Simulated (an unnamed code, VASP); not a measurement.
**Cross-check of YbB2 between VASP and the unnamed code**

Aim: how closely do two programs agree when they are given the same cell, functional and k mesh? The cell is taken from a series of runs on this material, whose earlier steps may have relaxed, scaled, displaced or heated it; both programs get it as it stands.

Calculated with the unnamed code; plane waves, with VASP 6.6.1 beside it; PBEsol.

## 1. The structure

The structure is hexagonal, space group P6/mmm (No. 191). Conventional cell: a = 3.201 Å, b = 3.201 Å, c = 3.788 Å, α = 90.00°, β = 90.00°, γ = 120.00°. Yb has 12 B at 2.65 Å nearest. Nearest to B lie 3 B at 1.85 Å and 6 Yb at 2.65 Å. Farther neighbours are not listed.

## 2. The unnamed code: relaxation of cell and atoms, PBEsol

The unnamed code runs on its default PAW (the set named soft_2) files.

The relaxed volume is the usual yardstick between codes: in a stiff, nearly cubic crystal its relative difference is about their pressure difference at one cell divided by the bulk modulus.

The input, input.yaml:

```yaml
crystal:
  lattice:
    - [3.2011096661, 0.0, 0.0]
    - [-1.600554833, 2.7722422911, 0.0]
    - [0.0, 0.0, 3.7876049265]
  atoms:
    - { symbol: Yb, position: [0.0, 0.0, 0.0] }
    - { symbol: B, position: [0.3333333333, 0.6666666667, 0.5] }
    - { symbol: B, position: [0.6666666667, 0.3333333333, 0.5] }
kpoints:
  mp_grid: { grid: [15, 15, 12] }
hamiltonian:
  xc: pbesol
scf:
  occupations: { method: methfessel_paxton, width: 0.2 }
output:
  forces: true
  stress: true
  eigenvalues: true
  write_density: true
  write_potential: true
  elf: true
  volumetric_format: npy
relax:
  adjacent_minimum: "off"
  f_tol: 0.001
  max_steps: 60
  cell: { stress_tol: 0.01 }
```

Launch:

```sh
> dft run input.yaml --threads 8 --pin off --max-ram 14336MiB --backend cpu --events-out ev --progress --plain --runs-dir out
```

Numbers of over 12 decimals in the logs are rounded to 6 here.

Log:

```text
Engine: dft, x86_64-unknown-linux-gnu
Pseudopotentials: kind: paw
Pseudopotential: Yb, paw, valence charge 24, recommended cutoff 420 eV (normal), Yb.paw
Pseudopotential: B, paw, valence charge 3, recommended cutoff 420 eV (normal), B.paw
Functional definition: PBEsol
  exchange = pbesol_x
  correlation = pbesol_c
Crystal: 3 atoms, lattice volume = 33.612 Å³
Basis set: ecut = 420 eV, 661 PW (Γ), exchange–correlation on 48×48×54 points (8 copies of the dense FFT grid, shifted against one another)
Bands: 19, of which v1, the nominal top of the filled ones, is band 15 counted from 1 (14 counted from 0)
Symmetry: 24 space group operations
Space group: P6/mmm (ITA 191), of the structure as read, at distance tolerance 3.2e-5 Å
k-points: 189 of 2700
Non-local potential: Yb, projectors of the file, l = 0: 3, l = 1: 2, l = 2: 2, l = 3: 3
Non-local potential: B, projectors of the file, l = 0: 2, l = 1: 2, l = 2: 1
PAW form: soft (Blöchl's): semilocal exchange-correlation on the pseudo side does not see the compensation charge
PAW frozen core: Yb, regenerated for the run's functional, and the local potential with it (the file was generated under x = pbe(κ = 0.804, μ = 0.219515), c = pbe(β = 0.066725))
PAW frozen core: B, regenerated for the run's functional, and the local potential with it (the file was generated under x = pbe(κ = 0.804, μ = 0.219515), c = pbe(β = 0.066725))
PAW one-centre angular grid: Yb, 590 points (default); XC on 64 Gauss nodes
PAW one-centre angular grid: B, 110 points (default); XC on 64 Gauss nodes
Initial density: superposition of atomic densities (chi_scale 0.1, normalization cell)
Initial wavefunctions: pseudopotential atomic-orbital guess
Functional: x = pbesol(κ = 0.804, μ = 0.123457), c = pbesol(β = 0.046)
SCF iter   1: F=—  HF=-13988.210589 eV  |F-HF|=—  |Δ(HF+E_count)|=         —  Δρ=4.14e-1  dr2=5.62e1  ethr=3.10e-3  ⟨swp⟩=5.1  Hψ=17616  notcnv=0
preconditioner: auto → none  [metal: Δε(μ)=0.001 eV  Ē_g=10.200 eV  σ=0.200 eV  W_gap=0.00  n_scr=8 (ndim 8)  ℏωp=33.9 eV  f_vac=0.000  D(μ)=21.50/eV (n_scr^D=732)  sad-step TF]
SCF iter   2: F=—  HF=-13985.909395 eV  |F-HF|=—  |Δ(HF+E_count)|=    2.30e0  S|Δr|=    0.00e0  Δρ=2.96e-1  dr2=2.99e1  ethr=3.10e-3  ⟨swp⟩=3.2  Hψ=7768  notcnv=0
SCF iter   3: F=—  HF=-13984.568429 eV  |F-HF|=—  |Δ(HF+E_count)|=    1.34e0  S|Δr|=    0.00e0  Δρ=2.14e-1  dr2=1.30e1  ethr=3.10e-3  ⟨swp⟩=3.2  Hψ=9002  notcnv=0
SCF iter   4: F=—  HF=-13983.284560 eV  |F-HF|=—  |Δ(HF+E_count)|=    1.28e0  S|Δr|=    0.00e0  Δρ=4.02e-2  dr2=4.00e-1  ethr=3.10e-3  ⟨swp⟩=3.1  Hψ=8788  notcnv=0
SCF iter   5: F=—  HF=-13983.241863 eV  |F-HF|=—  |Δ(HF+E_count)|=   4.27e-2  S|Δr|=    0.00e0  Δρ=2.60e-2  dr2=1.72e-1  ethr=1.33e-3  ⟨swp⟩=3.0  Hψ=7930  notcnv=0
SCF iter   6: F=—  HF=-13983.224657 eV  |F-HF|=—  |Δ(HF+E_count)|=   1.72e-2  S|Δr|=    0.00e0  Δρ=2.78e-3  dr2=1.08e-3  ethr=5.72e-4  ⟨swp⟩=1.1  Hψ=3604  notcnv=0
SCF iter   7: F=—  HF=-13983.224171 eV  |F-HF|=—  |Δ(HF+E_count)|=   4.85e-4  S|Δr|=    0.00e0  Δρ=2.34e-3  dr2=6.91e-4  ethr=3.61e-6  ⟨swp⟩=2.0  Hψ=6411  notcnv=0
SCF iter   8: F=—  HF=-13983.223812 eV  |F-HF|=—  |Δ(HF+E_count)|=   3.59e-4  S|Δr|=    0.00e0  Δρ=1.29e-3  dr2=1.63e-4  ethr=2.30e-6  ⟨swp⟩=1.0  Hψ=3603  notcnv=0
SCF iter   9: F=—  HF=-13983.223618 eV  |F-HF|=—  |Δ(HF+E_count)|=   1.94e-4  S|Δr|=    0.00e0  Δρ=1.05e-3  dr2=2.93e-4  ethr=5.44e-7  ⟨swp⟩=2.2  Hψ=6181  notcnv=0
SCF iter  10: F=—  HF=-13983.223565 eV  |F-HF|=—  |Δ(HF+E_count)|=   5.29e-5  S|Δr|=    0.00e0  Δρ=2.66e-4  dr2=1.43e-5  ethr=5.44e-7  ⟨swp⟩=1.1  Hψ=3622  notcnv=0
SCF iter  11: F=—  HF=-13983.223559 eV  |F-HF|=—  |Δ(HF+E_count)|=   6.17e-6  S|Δr|=    0.00e0  Δρ=9.11e-5  dr2=2.35e-6  ethr=4.77e-8  ⟨swp⟩=2.0  Hψ=5821  notcnv=0
SCF iter  12: F=—  HF=-13983.223558 eV  |F-HF|=—  |Δ(HF+E_count)|=   2.91e-7  S|Δr|=    0.00e0  Δρ=2.46e-5  dr2=1.70e-7  ethr=7.85e-9  ⟨swp⟩=1.7  Hψ=3921  notcnv=0
SCF iter  13: F=-13983.223558 eV  HF=-13983.223558 eV  |F-HF|=1.17e-9  |Δ(HF+E_count)|=   2.16e-8  S|Δr|=    0.00e0  Δρ=1.06e-6  dr2=2.70e-10  ethr=3.33e-10  ⟨swp⟩=10.4  Hψ=29493  notcnv=0
SCF 1 converged in 13 iterations: F = -13983.223558 eV  dr2 = 2.70e-10
  greatest PAW one-centre occupation: 0.997 electrons in one spin orbital (limit 2), on the Yb atom at site 0 (counted from 0), in its partial waves of l = 0
relax step   1: F+E_penalty+E_count = -13983.22355848 eV  Δ(F+E_penalty+E_count) = +0.000e0 eV  max|allowed force component| = 2.097e-16 eV/Å  Δτ_max = 0.0000 Å  P = -0.454 GPa  Ω = 33.612 Å³  (13 SCF iters, dr2 threshold 1.00e-7 eV, accepted)
[...]
relax step   2: F+E_penalty+E_count = -13983.22380580 eV  Δ(F+E_penalty+E_count) = -2.473e-4 eV  max|allowed force component| = 2.159e-16 eV/Å  Δτ_max = 0.0000 Å  P = +0.008 GPa  Ω = 33.514 Å³  energy of the carried Pulay correction = +8.194e-5 eV  (6 SCF iters, dr2 threshold 3.00e-7 eV, accepted)
[...]
relax step   3: F+E_penalty+E_count = -13983.22380788 eV  Δ(F+E_penalty+E_count) = -2.083e-6 eV  max|allowed force component| = 4.009e-16 eV/Å  Δτ_max = 0.0000 Å  P = -0.010 GPa  Ω = 33.520 Å³  energy of the carried Pulay correction = +7.619e-5 eV  (5 SCF iters, dr2 threshold 3.77e-8 eV, accepted)
[...]
relax step   4: F+E_penalty+E_count = -13983.22381127 eV  Δ(F+E_penalty+E_count) = -3.393e-6 eV  max|allowed force component| = 4.256e-16 eV/Å  Δτ_max = 0.0000 Å  P = +0.001 GPa  Ω = 33.518 Å³  energy of the carried Pulay correction = +7.857e-5 eV  (5 SCF iters, dr2 threshold 5.67e-9 eV, accepted)
[...]
relax step   5: F+E_penalty+E_count = -13983.22372477 eV  Δ(F+E_penalty+E_count) = +8.650e-5 eV  max|allowed force component| = 4.873e-16 eV/Å  Δτ_max = 0.0000 Å  P = -0.002 GPa  Ω = 33.518 Å³  stress off target by 2.18e-3 GPa  SCF on the basis re-selected at this cell (its energy is not comparable with the rows above)  (6 SCF iters)
basis re-selected at this cell: Δ(F+E_penalty+E_count) = +8.650e-5 eV, ΔP = -0.003 GPa vs the last step (what re-selecting the basis moved, of the pressure what is left beyond the Pulay correction that the steps carried, after the strain that the cell walked since its last selection, with what the two solves' SCF thresholds leave and, on support functions, any second-order correction that the steps lacked; it is no m [...]
SCF converged after 6 iterations
Stability not checked: this state was not tested for a lower state beside it, because cold or Methfessel-Paxton smearing, or corrected tetrahedra, fill the levels in a way that the test cannot read (fill_not_monotonic; see scf.lower_state_search)
Free energy (F): -13983.223725 eV
Harris-Foulkes:  -13983.223725 eV  (|F-HF|=0.00e0)
Internal energy: -13983.283774 eV  (E = F + TS)
E sigma→0 (E₀):  -13983.238737 eV
Entropy (-TS):   0.060049 eV (20.016 meV/atom)
Fermi energy:    15.195959 eV
--- Per-component energies (eV) ---
  E_band       = 176.027774
  E_kinetic    = 468.094114
  E_local      = -5631.575645  (includes V_loc(G=0)·N_el)
  E_nonlocal   = 548.490940
  E_hartree    = 2474.214404
  E_xc         = -233.773503
  E_vxc        = -289.213212  (∫ρ·V_xc dr)
  E_paw        = -7372.812283  (= ΣΔE_a)
  E_vpaw       = 131.802826  (= ΣTr[D̂ρ^β])
  E_aug_tail   = -0.000004  (compensation charges beyond the density's cutoff)
  E_ewald      = -4237.080415
  E_core_change = 1.158616  (= ΣΔE_core)
  E_smearing   = 0.060049  (= −TS)
  E_closure    = -0.000000  (closes the sum)
  Σ components = -13983.223725   (vs F -13983.223725, Δ=0.00e0)
--- Forces (eV/Å), atoms counted from 1 ---
  atom   1  Yb     0.00000000     0.00000000     0.00000000
  atom   2  B      0.00000000    -0.00000000     0.00000000
  atom   3  B     -0.00000000     0.00000000     0.00000000
  max |Σ_I F_I| component: 3.70e-17 eV/Å
--- Stress (GPa, compression-positive) ---
       -0.002183       0.000000       0.000000
        0.000000      -0.002183       0.000000
        0.000000       0.000000      -0.000872
  P = ⅓ Tr σ = -0.0017 GPa (-0.017 kbar)
--- Band table (eV; the first three rows and the last of 189) ---
  k-point 0: bands = [... 11 lower, 14.8138, 14.8716, 14.8716, 14.9075, 15.3421, 21.8262, 21.8262, 21.9991]
  k-point 1: bands = [... 11 lower, 14.8764, 14.9075, 14.9993, 14.9993, 15.7566, 21.3556, 21.3556, 21.6519]
  k-point 2: bands = [... 11 lower, 14.8900, 14.9075, 15.2516, 15.2516, 16.5812, 20.4782, 20.4782, 21.1924]
  k-point 188: bands = [... 11 lower, 14.8622, 14.8622, 14.8836, 14.8836, 14.9673, 21.8186, 24.0771, 24.4117]
--- Relaxed structure (4 steps of the walk, 4 accepted, 1 SCFs on fresh bases) ---
  F+E_penalty+E_count = -13983.22372477 eV   max|allowed force component| = 4.873e-16 eV/Å   (the final SCF, on the basis selected at the relaxed cell)
  cell:  # Å, volume = 33.5175 Å³
    - [3.196553, -2.882650658126937e-11, 0.0]
    - [-1.598276, 2.768296, 0.0]
    - [0.0, 0.0, 3.787716]
  atoms:
    - { symbol: Yb, position: [0, 0, 0.0] }
    - { symbol: B, position: [0.333333, 0.666667, 0.500000] }
    - { symbol: B, position: [0.666667, 0.333333, 0.500000] }
```

The job ended after 4.6 s (8 threads of Intel Xeon Platinum 8488C (Sapphire Rapids), shared host; peak memory 0.53 GiB).

The column dr2 measures how far the density is from self-consistency, as an energy; F and HF (Harris–Foulkes) agree once it is small.

(Continued in part 2 of 2.)

[Lines on the potential files, build, host, timing and source positions are cut from VASP's logs without a mark.]

[Logs are printed without paths, hosts, clocks, repeated set-up lines and the standing remarks that a program may print on its own settings, such as how far it seeks lower states.]

[Hosts, paths, dates, database ids (printed as entryN), source tags and the programs' standing remarks are cut or masked in the printed files.]

[VASP runs that did not converge can be left out without a line of their own.]
